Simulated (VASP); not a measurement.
## CaF2 (fluorite): cell size against the level of theory

Which functional gives the lattice of CaF2 (fluorite) as experiment finds it, and is a dearer one worth its cost? The levels: PBE, LDA, r2SCAN and PBE + D3(BJ). LASPH is on for some levels and off for others; the table marks which. The start is a cell from a database of measured crystal structures.

Program: VASP 6.6.1. Level of theory: PBE; plane waves and PAW (Ca_sv, F), in the first sound run; inputs show where later runs differ. Results are calculated unless marked as measured.

### Step 1. The starting structure

Before any relaxation, the start is as follows. It takes space group Fm-3m (No. 225, cubic). Conventional cell: a = 5.463 Å, b = 5.463 Å, c = 5.463 Å, α = 90.00°, β = 90.00°, γ = 90.00°. Nearest to Ca lie 8 F at 2.37 Å. Nearest to F lie 4 Ca at 2.37 Å. Farther neighbours and most contacts between anions are not listed.

Structure file:

```xyz
3
Lattice="0.0000 2.7316 2.7316 2.7316 0.0000 2.7316 2.7316 2.7316 0.0000" Properties=species:S:1:pos:R:3 pbc="T T T"
Ca    0.0000    0.0000    0.0000
F     1.3658    1.3658    1.3658
F     4.0974    4.0974    4.0974
```

### Step 2. Relaxation with PBE

Properties are meant for the cell that this level of theory prefers, so cell and atoms are relaxed first (ISIF = 3) until forces and stress are small; EDIFFG sets the threshold. PBE, the usual starting point, adds the gradient of the density.

File INCAR:

```
SYSTEM = CaF2
PREC = Accurate
ENCUT = 560
EDIFF = 1E-06
NELM = 100
ISMEAR = -1
SIGMA = 0.05
LREAL = .FALSE.
ALGO = Normal
GGA = PE
NBANDS = 18
LORBIT = 11
LWAVE = .FALSE.
LCHARG = .FALSE.
KPAR = 2
IBRION = 2
NSW = 60
ISIF = 3
EDIFFG = -0.01
```

File POSCAR:

```
CaF2
1.0
    0.0000000000      2.7316045000      2.7316045000
    2.7316045000      0.0000000000      2.7316045000
    2.7316045000      2.7316045000      0.0000000000
Ca F
1 2
Direct
    0.0000000000      0.0000000000      0.0000000000
    0.2500000000      0.2500000000      0.2500000000
    0.7500000000      0.7500000000      0.7500000000
```

File KPOINTS:

```
Automatic mesh
0
Gamma
6 6 6
0 0 0
```

The projector-augmented-wave data sets are Ca_sv and F (PBE family, release 64).

On the command line:

```
$ mpirun -np 2 vasp_std
```

What it wrote:

```text
[banner, memory and clock lines left out]
running    2 mpi-ranks, on    1 nodes
 distrk:  each k-point on    1 cores,    2 groups
 distr:  one band on    1 cores,    1 groups

 POSCAR found type information on POSCAR CaF
 POSCAR found :  2 types and       3 ions
 LDA part: xc-table for (Slater+PW92), standard interpolation
 POSCAR, INCAR and KPOINTS ok, starting setup
 FFT: planning ... GRIDC
 FFT: planning ... GRID_SOFT
 FFT: planning ... GRID
 WAVECAR not read
 entering main loop
       N       E                     dE             d eps       ncg     rms          rms(c)
DAV:   1     0.224544807858E+03    0.22454E+03   -0.14179E+04   576   0.144E+03
DAV:   2    -0.752076601659E+01   -0.23207E+03   -0.22701E+03   706   0.370E+02
DAV:   3    -0.182721051346E+02   -0.10751E+02   -0.10723E+02   620   0.857E+01
DAV:   4    -0.186305446922E+02   -0.35844E+00   -0.35820E+00   948   0.122E+01
DAV:   5    -0.186336829655E+02   -0.31383E-02   -0.31381E-02   636   0.121E+00    0.802E+00
DAV:   6    -0.173059014819E+02    0.13278E+01   -0.60659E+00   604   0.170E+01    0.305E+00
DAV:   7    -0.173075259957E+02   -0.16245E-02   -0.14922E-01   690   0.360E+00    0.170E+00
DAV:   8    -0.173265830153E+02   -0.19057E-01   -0.39832E-02   680   0.218E+00    0.184E-01
DAV:   9    -0.173300088034E+02   -0.34258E-02   -0.76253E-03   722   0.632E-01    0.136E-01
DAV:  10    -0.173307432202E+02   -0.73442E-03   -0.14537E-03   662   0.302E-01    0.170E-02
DAV:  11    -0.173307649745E+02   -0.21754E-04   -0.58612E-05   706   0.651E-02    0.108E-02
DAV:  12    -0.173307703100E+02   -0.53355E-05   -0.15769E-05   750   0.371E-02    0.411E-03
DAV:  13    -0.173307700711E+02    0.23886E-06   -0.39818E-06   694   0.176E-02
   1 F= -.17330770E+02 E0= -.17330770E+02  d E =-.173308E+02
 curvature:   0.00 expect dE= 0.000E+00 dE for cont linesearch  0.000E+00
 trial: gam= 0.00000 g(F)=  0.379E-48 g(S)=  0.198E-01 ort = 0.000E+00 (trialstep = 0.100E+01)
 search vector abs. value=  0.198E-01
 bond charge predicted
       N       E                     dE             d eps       ncg     rms          rms(c)
DAV:   1    -0.175499502944E+02   -0.21918E+00   -0.47191E+00   690   0.205E+01    0.351E+00
DAV:   2    -0.173603193060E+02    0.18963E+00   -0.84455E-01   632   0.704E+00    0.901E-01
DAV:   3    -0.173418658197E+02    0.18453E-01   -0.34170E-02   852   0.215E+00    0.374E-01
DAV:   4    -0.173391582011E+02    0.27076E-02   -0.18216E-02   896   0.101E+00    0.125E-01
DAV:   5    -0.173391976200E+02   -0.39419E-04   -0.26182E-04   648   0.151E-01    0.123E-01
DAV:   6    -0.173395043421E+02   -0.30672E-03   -0.22588E-04  1000   0.833E-02    0.918E-02
DAV:   7    -0.173396897874E+02   -0.18545E-03   -0.45929E-04   964   0.187E-01    0.465E-02
DAV:   8    -0.173396932531E+02   -0.34656E-05   -0.28678E-05   642   0.500E-02    0.195E-02
DAV:   9    -0.173396913698E+02    0.18833E-05   -0.37281E-05   658   0.508E-02    0.144E-02
DAV:  10    -0.173396907285E+02    0.64131E-06   -0.74766E-06   616   0.212E-02
   2 F= -.17339691E+02 E0= -.17339691E+02  d E =-.892066E-02
 trial-energy change:   -0.008921  1 .order   -0.009367   -0.019759    0.001025
 step:   0.9439(harm=  0.9507)  dis= 0.00000  next Energy=   -17.339720 (dE=-0.895E-02)
 bond charge predicted
       N       E                     dE             d eps       ncg     rms          rms(c)
DAV:   1    -0.173403826273E+02   -0.69126E-03   -0.14842E-02   694   0.115E+00    0.200E-01
DAV:   2    -0.173397722274E+02    0.61040E-03   -0.27572E-03   618   0.401E-01    0.503E-02
DAV:   3    -0.173397137260E+02    0.58501E-04   -0.11116E-04   858   0.121E-01    0.211E-02
DAV:   4    -0.173397062224E+02    0.75037E-05   -0.56486E-05   914   0.568E-02    0.709E-03
DAV:   5    -0.173397064662E+02   -0.24386E-06   -0.76571E-07   474   0.847E-03
   3 F= -.17339706E+02 E0= -.17339706E+02  d E =-.893640E-02
 curvature:  -0.47 expect dE=-0.272E-06 dE for cont linesearch -0.272E-06
 trial: gam= 0.00000 g(F)=  0.773E-49 g(S)=  0.583E-06 ort =-0.107E-03 (trialstep = 0.989E+00)
 search vector abs. value=  0.583E-06
 reached required accuracy - stopping structural energy minimisation
```

The job ended after 8.4 s (2 MPI ranks of Intel Xeon 6975P-C (Granite Rapids), shared host; peak memory 0.33 GiB; 16 s of CPU time).

Lines that name or quote the potential files are left out of all logs, and their timing lines are given in words.

From OUTCAR (step 2):

```text
ion  position               nearest neighbor table
   1  0.000  0.000  0.000-   2 2.37   3 2.37   3 2.37   3 2.37   3 2.37   2 2.37   2 2.37   2 2.37

  LATTYP: Found a face centered cubic cell.
 ALAT       =     5.4632090000

 Subroutine GETGRP returns: Found 48 space group operations
 (whereof 48 operations were pure point group operations)

The static configuration has the point symmetry O_h .

 Found     16 irreducible k-points:

   k-points           NKPTS =     16   k-points in BZ     NKDIM =     16   number of bands    NBANDS=     18

   dimension x,y,z NGX =    30 NGY =   30 NGZ =   30
   dimension x,y,z NGXF=    60 NGYF=   60 NGZF=   60

   ENCUT  =  560.0 eV  41.16 Ry    6.42 a.u.   7.45  7.45  7.45*2*pi/ulx,y,z

   NELECT =      24.0000    total number of electrons

 k-points in reciprocal lattice and weights: Automatic mesh
   0.00000000  0.00000000  0.00000000       0.005
   0.16666667  0.00000000  0.00000000       0.037
   0.33333333  0.00000000  0.00000000       0.037
   0.50000000  0.00000000  0.00000000       0.019
   0.16666667  0.16666667  0.00000000       0.028
   0.33333333  0.16666667  0.00000000       0.111
   0.50000000  0.16666667  0.00000000       0.111
  -0.33333333  0.16666667  0.00000000       0.111
  -0.16666667  0.16666667  0.00000000       0.056
[...]
-0.33333333  0.33333333  0.16666667       0.111
  -0.33333333  0.50000000  0.16666667       0.056

 average (electrostatic) potential at core
       1 -46.1488       2 -76.9667       3 -76.9667

 E-fermi :  -0.0551

 k-point     1 :       0.0000    0.0000    0.0000
  band No.  band energies     occupation
    ...
      8      -3.1417      2.00000
      9      -3.1417      2.00000
     10      -1.3743      2.00000
     11      -1.3743      2.00000
     12      -1.3743      2.00000
     13       5.9816      0.00000
     14       7.9227      0.00000
     15       7.9227      0.00000
     16       9.8693      0.00000
     17       9.8693      0.00000
    ...

 k-point     2 :       0.1667    0.0000    0.0000
  band No.  band energies     occupation
    ...
      8      -3.0258      2.00000
      9      -2.9398      2.00000
     10      -1.6638      2.00000
     11      -1.4924      2.00000
     12      -1.4924      2.00000
     13       6.6465      0.00000
     14       7.9736      0.00000
     15       7.9736      0.00000
     16       9.6411      0.00000
     17       9.8068      0.00000
    ...

 k-point     3 :       0.3333    0.0000    0.0000
  band No.  band energies     occupation
    ...
      8      -2.7534      2.00000
      9      -2.5493      2.00000
     10      -2.1386      2.00000
     11      -1.7593      2.00000
     12      -1.7593      2.00000
     13       7.8600      0.00000
     14       8.0742      0.00000
     15       8.0742      0.00000
     16       9.4599      0.00000
     17       9.6813      0.00000
    ...

  Total       -0.0034756     -0.0034756     -0.0034756      0.0000000      0.0000000      0.0000000
  in kB       -0.1326961     -0.1326961     -0.1326961      0.0000000      0.0000000      0.0000000
  external PRESSURE =      -0.1326961 kB  Pullay stress =       0.0000000 kB

  energy-cutoff  :      560.00
  volume of cell :       41.96
      direct lattice vectors                 reciprocal lattice vectors
     0.000000000  2.758138548  2.758138548    -0.181281684  0.181281684  0.181281684
     2.758138548  0.000000000  2.758138548     0.181281684 -0.181281684  0.181281684
     2.758138548  2.758138548  0.000000000     0.181281684  0.181281684 -0.181281684

 POSITION                                       TOTAL-FORCE (eV/Angst)
 -----------------------------------------------------------------------------------
      0.00000      0.00000      0.00000        -0.000000      0.000000      0.000000
      1.37907      1.37907      1.37907         0.000000      0.000000      0.000000
      4.13721      4.13721      4.13721        -0.000000     -0.000000     -0.000000
 -----------------------------------------------------------------------------------
    total drift:                                0.000000     -0.000000      0.000000

  FREE ENERGIE OF THE ION-ELECTRON SYSTEM (eV)
  ---------------------------------------------------
  free  energy   TOTEN  =       -17.3397064662 eV

  energy  without entropy=      -17.3397064662  energy(sigma->0) =      -17.33970647

 reached required accuracy - stopping structural energy minimisation

 total charge
# of ion       s       p       d       tot
------------------------------------------
    1        2.019   5.866   0.203   8.088
    2        1.731   4.385   0.000   6.115
    3        1.731   4.385   0.000   6.115
--------------------------------------------------
tot          5.480  14.636   0.203  20.319

[... 3 further parts left out ...]
```

The gap is read on the k-mesh alone, so it is an upper bound where the band edges lie off the mesh. The run keeps the 48 symmetry operations of its start, so it cannot find a distortion of lower symmetry.

Step by step:

| step | energy less that of the first step (eV) | largest force (eV/Å) | pressure (GPa) | volume (Å³) |
| --- | --- | --- | --- | --- |
| 1 | 0.0000 | 0.0000 | 2.52 | 40.76 |
| 2 | -0.0089 | 0.0000 | -0.13 | 42.04 |
| 3 | -0.0089 | 0.0000 | -0.01 | 41.96 |

| conventional cell, symmetrised | before | after | change |
| --- | --- | --- | --- |
| a (Å) | 5.463 | 5.516 | +1.0 % |
| b (Å) | 5.463 | 5.516 | +1.0 % |
| c (Å) | 5.463 | 5.516 | +1.0 % |
| volume (Å³/atom) | 13.59 | 13.99 | +2.9 % |

Final coordinates:

```
Ca F
1.0
     0.00000    2.75814    2.75814
     2.75814    0.00000    2.75814
     2.75814    2.75814    0.00000
Ca F
1 2
Cartesian
  0.0000 0.0000 0.0000
  1.3791 1.3791 1.3791
  4.1372 4.1372 4.1372
```

Numbers from this step:

```yaml
electrons: 24
bands: 18
irreducible_k_points: 16
symmetry_operations: 48
free_energy_toten: -17.34 eV
fermi_energy: -0.0551 eV
pressure: -0.01327 GPa
metallic: no
valence_top_at_k: 0.5, 0.5, 0
conduction_bottom_at_k: 0, 0, 0
least_direct_gap_at_k: 0, 0, 0
scf_cycles_over_all_ionic_steps: 28
gap_on_the_k_mesh: 7.105 eV
least_direct_gap_on_the_k_mesh: 7.356 eV
```

It ends with forces that vanish by symmetry and a pressure of -0.01 GPa. The volume lies +2.9 % from that of the database's start. The conventional cell has a = 5.516 Å.

[end of part 1 of 2]

[Lines on the potential files, build, host, timing and source positions are cut from VASP's logs without a mark.]

[Logs are printed without paths, hosts, clocks, repeated set-up lines and the standing remarks that a program may print on its own settings, such as how far it seeks lower states.]

[Hosts, paths, dates, database ids (printed as entryN), source tags and the programs' standing remarks are cut or masked in the printed files.]

[A measured line is paired with the nearest computed mode of its activity, which favours agreement.]

[In band tables of VASP the shares of atoms and orbitals are scaled to a sum of 1 inside the atoms' spheres.]
